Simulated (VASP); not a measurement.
# Au (Fm-3m) in VASP: single point with PBEsol

Aim: the single point of Au with PBEsol.

All numbers are computed with VASP 6.6.1; they aren't measurements. Logs are shortened: lines on timing, memory, paths and dates and some standing lists are left out, and cuts for length are marked.

## Step 1: The crystal as given

The structure is cubic, space group Fm-3m (No. 225). Conventional cell: a = 4.083 Å, b = 4.083 Å, c = 4.083 Å, α = 90.00°, β = 90.00°, γ = 90.00°. Au (site symmetry m-3m) is surrounded by 12 Au at 2.89 Å.

## Step 2: Single point, PBEsol

INCAR reads:

```
ALGO = Normal ; EDIFF = 1E-7
ENCUT = 520 ; GGA = PS
ISIF = 2 ; ISMEAR = -1
LASPH = True ; LCHARG = True
LELF = True ; LREAL = False
LVHAR = True ; LWAVE = False
NBANDS = 12 ; NELM = 100
PREC = Accurate ; SIGMA = 0.1
```

KPOINTS reads:

```
k-points
0
Gamma
  12 12 12
```

POSCAR reads:

```
Au
1.0
    0.0000000000      2.0416361191      2.0416361191
    2.0416361191      0.0000000000      2.0416361191
    2.0416361191      2.0416361191      0.0000000000
Au
1
Direct
    0.0000000000      0.0000000000      0.0000000000
```

Potentials or basis: VASP PAW PBE potentials, release 64 (Au).

Launch:

```bash
$ cat potpaw_PBE.64/Au/POTCAR > POTCAR
$ mpirun -np 1 vasp_std > vasp.out
```

OUTCAR:

```text
EDIFF = 1E-7
   ENCUT = 520
   GGA = PS
   ISIF = 2
   ISMEAR = -1
   LASPH = True
   LREAL = False
   NELM = 100
   PREC = Accurate

 ion  position               nearest neighbor table
   1  0.000  0.000  0.000-

  LATTYP: Found a face centered cubic cell.
 ALAT       =     4.0832722382

  Lattice vectors:

 A1 = (   0.0000000000,   2.0416361191,   2.0416361191)
 A2 = (   2.0416361191,   0.0000000000,   2.0416361191)
 A3 = (   2.0416361191,   2.0416361191,   0.0000000000)

Analysis of symmetry for initial positions (statically):
=====================================================================
 Subroutine PRICEL returns:
 Original cell was already a primitive cell.

 Routine SETGRP: Setting up the symmetry group for a
 face centered cubic supercell.

 Subroutine GETGRP returns: Found 48 space group operations
 (whereof 48 operations were pure point group operations)
 out of a pool of 48 trial point group operations.

The static configuration has the point symmetry O_h .

Analysis of symmetry for dynamics (positions and initial velocities):
=====================================================================
 Subroutine PRICEL returns:
 Original cell was already a primitive cell.

 Routine SETGRP: Setting up the symmetry group for a
 face centered cubic supercell.

 Subroutine GETGRP returns: Found 48 space group operations
 (whereof 48 operations were pure point group operations)
 out of a pool of 48 trial point group operations.

The dynamic configuration has the point symmetry O_h .

 Subroutine INISYM returns: Found 48 space group operations
 (whereof 48 operations are pure point group operations),
 and found     1 'primitive' translations

----------------------------------------------------------------------------------------

                                     Primitive cell

  volume of cell :      17.0202

  direct lattice vectors                    reciprocal lattice vectors
     0.000000000  2.041636119  2.041636119    -0.244901623  0.244901623  0.244901623
     2.041636119  0.000000000  2.041636119     0.244901623 -0.244901623  0.244901623
     2.041636119  2.041636119  0.000000000     0.244901623  0.244901623 -0.244901623

  length of vectors
     2.887309489  2.887309489  2.887309489     0.424182055  0.424182055  0.424182055

  position of ions in fractional coordinates (direct lattice)
     0.000000000  0.000000000  0.000000000

  ion indices of the primitive-cell ions
   primitive index   ion index
                 1           1

----------------------------------------------------------------------------------------

 KPOINTS: k-points

Automatic generation of k-mesh.
 Grid dimensions read from file:
 generate k-points for:   12   12   12

 Generating k-lattice:

  Cartesian coordinates                     Fractional coordinates (reciprocal lattice)
    -0.020408469  0.020408469  0.020408469     0.083333333  0.000000000  0.000000000
     0.020408469 -0.020408469  0.020408469     0.000000000  0.083333333  0.000000000
     0.020408469  0.020408469 -0.020408469     0.000000000  0.000000000  0.083333333

  Length of vectors
     0.035348505  0.035348505  0.035348505

  Shift w.r.t. Gamma in fractional coordinates (k-lattice)
     0.000000000  0.000000000  0.000000000

 Subroutine IBZKPT returns following result:
 ===========================================

 Found     72 irreducible k-points:

 Following reciprocal coordinates:
            Coordinates               Weight
  0.000000  0.000000  0.000000      1.000000
  0.083333  0.000000  0.000000      8.000000
  0.166667  0.000000  0.000000      8.000000
  0.250000  0.000000  0.000000      8.000000
  0.333333  0.000000  0.000000      8.000000
  0.416667  0.000000  0.000000      8.000000
[... 16 lines left out ...]
  0.500000  0.166667  0.000000     24.000000
 -0.416667  0.166667  0.000000     24.000000
 [... further k-points ...]
   k-points           NKPTS =     72   k-points in BZ     NKDIM =     72   number of bands    NBANDS=     12
   number of dos      NEDOS =    301   number of ions     NIONS =      1
   total plane-waves  NPLWV =  13824
   dimension x,y,z NGX =    24 NGY =   24 NGZ =   24
   dimension x,y,z NGXF=    48 NGYF=   48 NGZF=   48
   ions per type =               1
   NGX,Y,Z   is equivalent  to a cutoff of  13.82, 13.82, 13.82 a.u.
   NGXF,Y,Z  is equivalent  to a cutoff of  27.64, 27.64, 27.64 a.u.
 SYSTEM =  unknown system
   PREC   = accura    normal or accurate (medium, high low for compatibility)
   ISTART =      0    job   : 0-new  1-cont  2-samecut
   ICHARG =      2    charge: 1-file 2-atom 10-const
   ISPIN  =      1    spin polarized calculation?
   LNONCOLLINEAR =      F non collinear calculations
   LSORBIT =      F    spin-orbit coupling
   LASPH  =      T    aspherical Exc in radial PAW
   ENCUT  =  520.0 eV  38.22 Ry    6.18 a.u.   5.37  5.37  5.37*2*pi/ulx,y,z
   NELM   =    100;   NELMIN=  2; NELMDL= -5     # of ELM steps
   EDIFF  = 0.1E-06   stopping-criterion for ELM
   LREAL  =      F    real-space projection
   EDIFFG = 0.1E-05   stopping-criterion for IOM
   NSW    =      0    number of steps for IOM
   IBRION =     -1    ionic relax: 0-MD 1-quasi-New 2-CG
   NFREE  =      0    steps in history (QN), initial steepest desc. (CG)
   ISIF   =      2    stress and relaxation
   ISYM   =      2    0-nonsym 1-usesym 2-fastsym
   POTIM  = 0.5000    time-step for ionic-motion
   TEBEG  =    0.0;   TEEND  =   0.0 temperature during run
   PSTRESS=    0.0 pullay stress
   NELECT =      11.0000    total number of electrons
   NUPDOWN=      -1.0000    fix difference up-down
   EMIN   =  10.00;   EMAX   =-10.00  energy-range for DOS
   EFERMI =   0.00;   METHOD = LEGACY
   ISMEAR =    -1;   SIGMA  =   0.10  broadening in eV -4-tet -1-fermi 0-gaus
   EFERMI_NEDOS =   21; number of points for ismear=-14 and -15
   IALGO  =     38    algorithm
   IMIX   =      4    mixing-type and parameters
     AMIX     =   0.40;   BMIX     =  1.00
     AMIX_MAG =   1.60;   BMIX_MAG =  1.00
  volume/ion in A,a.u.               =      17.02       114.86
  Fermi-wavevector in a.u.,A,eV,Ry     =   1.415416  2.674748 27.257939  2.003402
  Thomas-Fermi vector in A             =   2.536857
   LORBIT       =      0    0 simple, 1 ext, 2 COOP (PROOUT), +10 PAW based schemes
   GGA     = PS    functional components
   LHFCALC =     F    Hartree Fock is set to
   AEXX    =    0.0000 exact exchange contribution
   IVDW    =     0    specifies the selected vdW correction
   LEPSILON=     F    determine dielectric tensor
   LRPA    =     F    only Hartree local field effects (RPA)
 non-spin polarized calculation
  energy-cutoff  :      520.00
  volume of cell :       17.02
 maximum number of plane-waves:       471
 NGX is ok and might be reduce to    24
   NGX = 11   NGY = 11   NGZ = 11

 number of electron      11.0000000 magnetization

 Free energy of the ion-electron system (eV)
  ---------------------------------------------------
  ext. energy  EPLUGINS =         0.00000000
  ---------------------------------------------------
  free energy    TOTEN  =        -3.92146884 eV

  energy without entropy =       -3.90805160  energy(sigma->0) =       -3.91476022

 E-fermi :   9.2555     XC(G=0): -12.8931

 val. band max:        9.1964944201   @ k =   0.5000   0.3333   0.1667
 cond. band min:       9.3697097657   @ k =   0.5000   0.2500   0.0833
 fundamental gap:      0.1732153456
 Fermi energy:         9.2554727196

 k-point     1 :       0.0000    0.0000    0.0000
  band No.  band energies     occupation
      1      -0.6354      2.00000
      2       4.6100      2.00000
      3       4.6100      2.00000
      4       4.6100      2.00000
      5       6.1438      2.00000
      6       6.1438      2.00000
      7      23.7965      0.00000
      8      27.7998      0.00000
      9      27.7998      0.00000
     10      27.7998      0.00000
     11      32.6707      0.00000
     12      37.3455      0.00000

 k-point     2 :       0.0833    0.0000    0.0000
  band No.  band energies     occupation
      1      -0.3942      2.00000
      2       4.5324      2.00000
      3       4.6914      2.00000
      4       4.6914      2.00000
      5       6.1084      2.00000
      6       6.1084      2.00000
      7      24.0700      0.00000
      8      26.3791      0.00000
      9      28.0858      0.00000
     10      28.0858      0.00000
     11      33.5256      0.00000
     12      35.5222      0.00000

 k-point     3 :       0.1667    0.0000    0.0000
  band No.  band energies     occupation
      1       0.2811      2.00000
      2       4.3854      2.00000
      3       4.8564      2.00000
      4       4.8564      2.00000
      5       6.0898      2.00000
      6       6.0898      2.00000
      7      23.4820      0.00000
      8      24.9009      0.00000
      9      28.8123      0.00000
     10      28.8123      0.00000
     11      31.6526      0.00000
     12      33.8779      0.00000
[... 286 lines left out ...]
 k-point    23 :       0.5000    0.1667    0.0000
  band No.  band energies     occupation
      1       2.5645      2.00000
      2       4.2033      2.00000
      3       5.1530      2.00000
      4       5.2518      2.00000
      5       7.3918      2.00000
      6       9.9394      0.00214
      7      13.4016      0.00000
      8      22.8425      0.00000
      9      24.5224      0.00000
     10      25.1842      0.00000
     11      34.4255      0.00000
     12      35.0618      0.00000

 k-point    24 :      -0.4167    0.1667    0.0000
  band No.  band energies     occupation
      1       2.6086      2.00000
      2       4.2044      2.00000
      3       5.0884      2.00000
      4       5.5181      2.00000
      5       7.1269      2.00000
      6      10.5146      0.00001
      7      12.8167      0.00000
      8      22.1076      0.00000
      9      24.8746      0.00000
     10      25.5163      0.00000
     11      33.9152      0.00000
     12      34.5829      0.00000

 [... further k-points ...]

------------------------ aborting loop because EDIFF is reached ----------------------------------------

  FORCE on cell =-STRESS in cart. coord.  units (eV):
  Direction    XX          YY          ZZ          XY          YZ          ZX
  --------------------------------------------------------------------------------------
  -------------------------------------------------------------------------------------
  Total       -0.0295357     -0.0295357     -0.0295357     -0.0000000     -0.0000000      0.0000000
  in kB       -2.7803059     -2.7803059     -2.7803059     -0.0000000     -0.0000000      0.0000000
  external PRESSURE =      -2.7803059 kB  Pullay stress =       0.0000000 kB

 VOLUME and BASIS-vectors are now :
 -----------------------------------------------------------------------------
  energy-cutoff  :      520.00
  volume of cell :       17.02
      direct lattice vectors                 reciprocal lattice vectors
     0.000000000  2.041636119  2.041636119    -0.244901623  0.244901623  0.244901623
     2.041636119  0.000000000  2.041636119     0.244901623 -0.244901623  0.244901623
     2.041636119  2.041636119  0.000000000     0.244901623  0.244901623 -0.244901623

 POSITION                                       TOTAL-FORCE (eV/Angst)
 -----------------------------------------------------------------------------------
      0.00000      0.00000      0.00000         0.000000      0.000000      0.000000
 -----------------------------------------------------------------------------------
    total drift:                               -0.000000      0.000000      0.000000

  FREE ENERGIE OF THE ION-ELECTRON SYSTEM (eV)
  ---------------------------------------------------
  free  energy   TOTEN  =        -3.9214688426 eV

  energy  without entropy=       -3.9080516047  energy(sigma->0) =       -3.91476022
```

It took 19 s on 1 thread of AMD EPYC 7R43 (Zen 3), shared host; peak memory 0.12 GiB.

What came out:

- Free energy: -3.9215 eV
- Pressure: -0.3 GPa
- Band gap on the k mesh: none (metal or under the smearing width)

Levels at points of the mesh, in eV from the Fermi level:
```csv
k point,band 2,band 3,band 4,band 5,band 6,band 7,band 8,band 9,band 10,band 11
"(0.00, 0.00, 0.00)",-4.65,-4.65,-4.65,-3.11,-3.11,14.54,18.54,18.54,18.54,23.42
"(0.50, 0.00, 0.00)",-4.68,-4.68,-1.91,-1.91,-0.99,3.10,13.98,17.14,17.14,24.95
"(0.50, 0.50, 0.00)",-6.72,-1.95,-1.58,-1.58,0.99,5.80,10.00,10.00,17.22,19.85
```

Caveat: the PAW data sets were made with another functional, which shifts forces and pressure a little. The run has no spin-orbit coupling, so splittings on Au are missing.
